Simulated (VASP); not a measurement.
## ZnSb: pressure against volume, fitted and tested on a withheld row

System: ZnSb, 8 Zn and 8 Sb in the cell, space group Pbca. From the study “ZnSb with r2SCAN: from relaxation to properties”.

Method: r2SCAN; plane waves and PAW (Zn, Sb) (VASP 6.6.1). Settings shared by all rows: PAW datasets (Zn, Sb), PAW release PBE 64, 4×3×3 k-mesh, ENCUT 400 eV, ISMEAR 0, SIGMA 0.05 eV. Experiment finds a gap of 0.53 eV (arxiv:1408.6044); the computed 0.34 eV is not graded against it, since it lacks spin-orbit coupling or the sample's magnetic order. Spin-orbit coupling is left out, and with elements this heavy it would split and shift bands near the edges, and it can change the kind of a small gap. No search among competing phases was made, and a listed structure need not be the one stable at ambient conditions. All values are for a static lattice at zero temperature.

Each row is one run; the cell is scaled evenly and the fractional positions agree within 0.0002.

Results; the value marked ? is withheld:

| volume (Å³/atom) | pressure (GPa) |
| --- | --- |
| 22.938 | ? |
| 23.426 | 2.655 |
| 23.914 | 1.208 |
| 24.402 | -0.007 |
| 24.89 | -1.182 |
| 25.378 | -2.208 |
| 25.867 | -3.119 |

Q: Choose a law, fit it, and give the withheld pressure (volume = 22.938 Å³/atom).

**Law.** The bulk modulus is B = −dP/d ln V, and it changes with volume, so the pressure is fitted as a parabola in u = ln(V/24.402). In symbols, P = c0 + c1 u + c2 u², with pressure in GPa.

**Fit.** Least squares on 6 rows gives c0 = -0.033212, c1 = -60.3794 and c2 = 127.742.

| volume (Å³/atom) | u | computed | fit | computed − fit |
| --- | --- | --- | --- | --- |
| 23.426 | -0.040819 | 2.655 | 2.6442 | 0.0108 |
| 23.914 | -0.020201 | 1.208 | 1.2386 | -0.0306 |
| 24.402 | 0 | -0.007 | -0.0332 | 0.0262 |
| 24.89 | 0.019801 | -1.182 | -1.1787 | -0.0033 |
| 25.378 | 0.039218 | -2.208 | -2.2047 | -0.0033 |
| 25.867 | 0.058303 | -3.119 | -3.1193 | 0.0003 |

At V = 24.402, where u = 0, the slope gives B = −dP/d ln V = 60.4 GPa. The fit crosses zero pressure at u = -5.5e-4, V = 24.39 Å³/atom.

Shape and fractional positions are held, so this modulus can lie above that of a cell free to relax.

**Prediction.** At volume = 22.938 Å³/atom, u = -0.06187, so the law predicts 4.1915 GPa. The computed value is 4.280 GPa, 0.0885 above the prediction (2.1 % of it). The row lies beyond the fitted rows, so this is an extrapolation. The miss is 5.2 times the rms residual of the fit, 0.0171.

So the prediction fails: the law follows the fitted rows but not this one.

Wall times in the study that this comes from, which may hold more runs than are used here (VASP, SCF, r2SCAN, ZnSb, 16 atoms, k-mesh 4×3×3, cutoff 400 eV): 7 runs, 2.8 to 4.5 min each, on 8 MPI ranks of Intel Xeon Platinum 8375C at 2.90GHz (Ice Lake), shared host.

[Hosts, paths, dates, database ids (printed as entryN), source tags and the programs' standing remarks are cut or masked in the printed files.]

[A measured line is paired with the nearest computed mode of its activity, which favours agreement.]

[In band tables of VASP the shares of atoms and orbitals are scaled to a sum of 1 inside the atoms' spheres.]
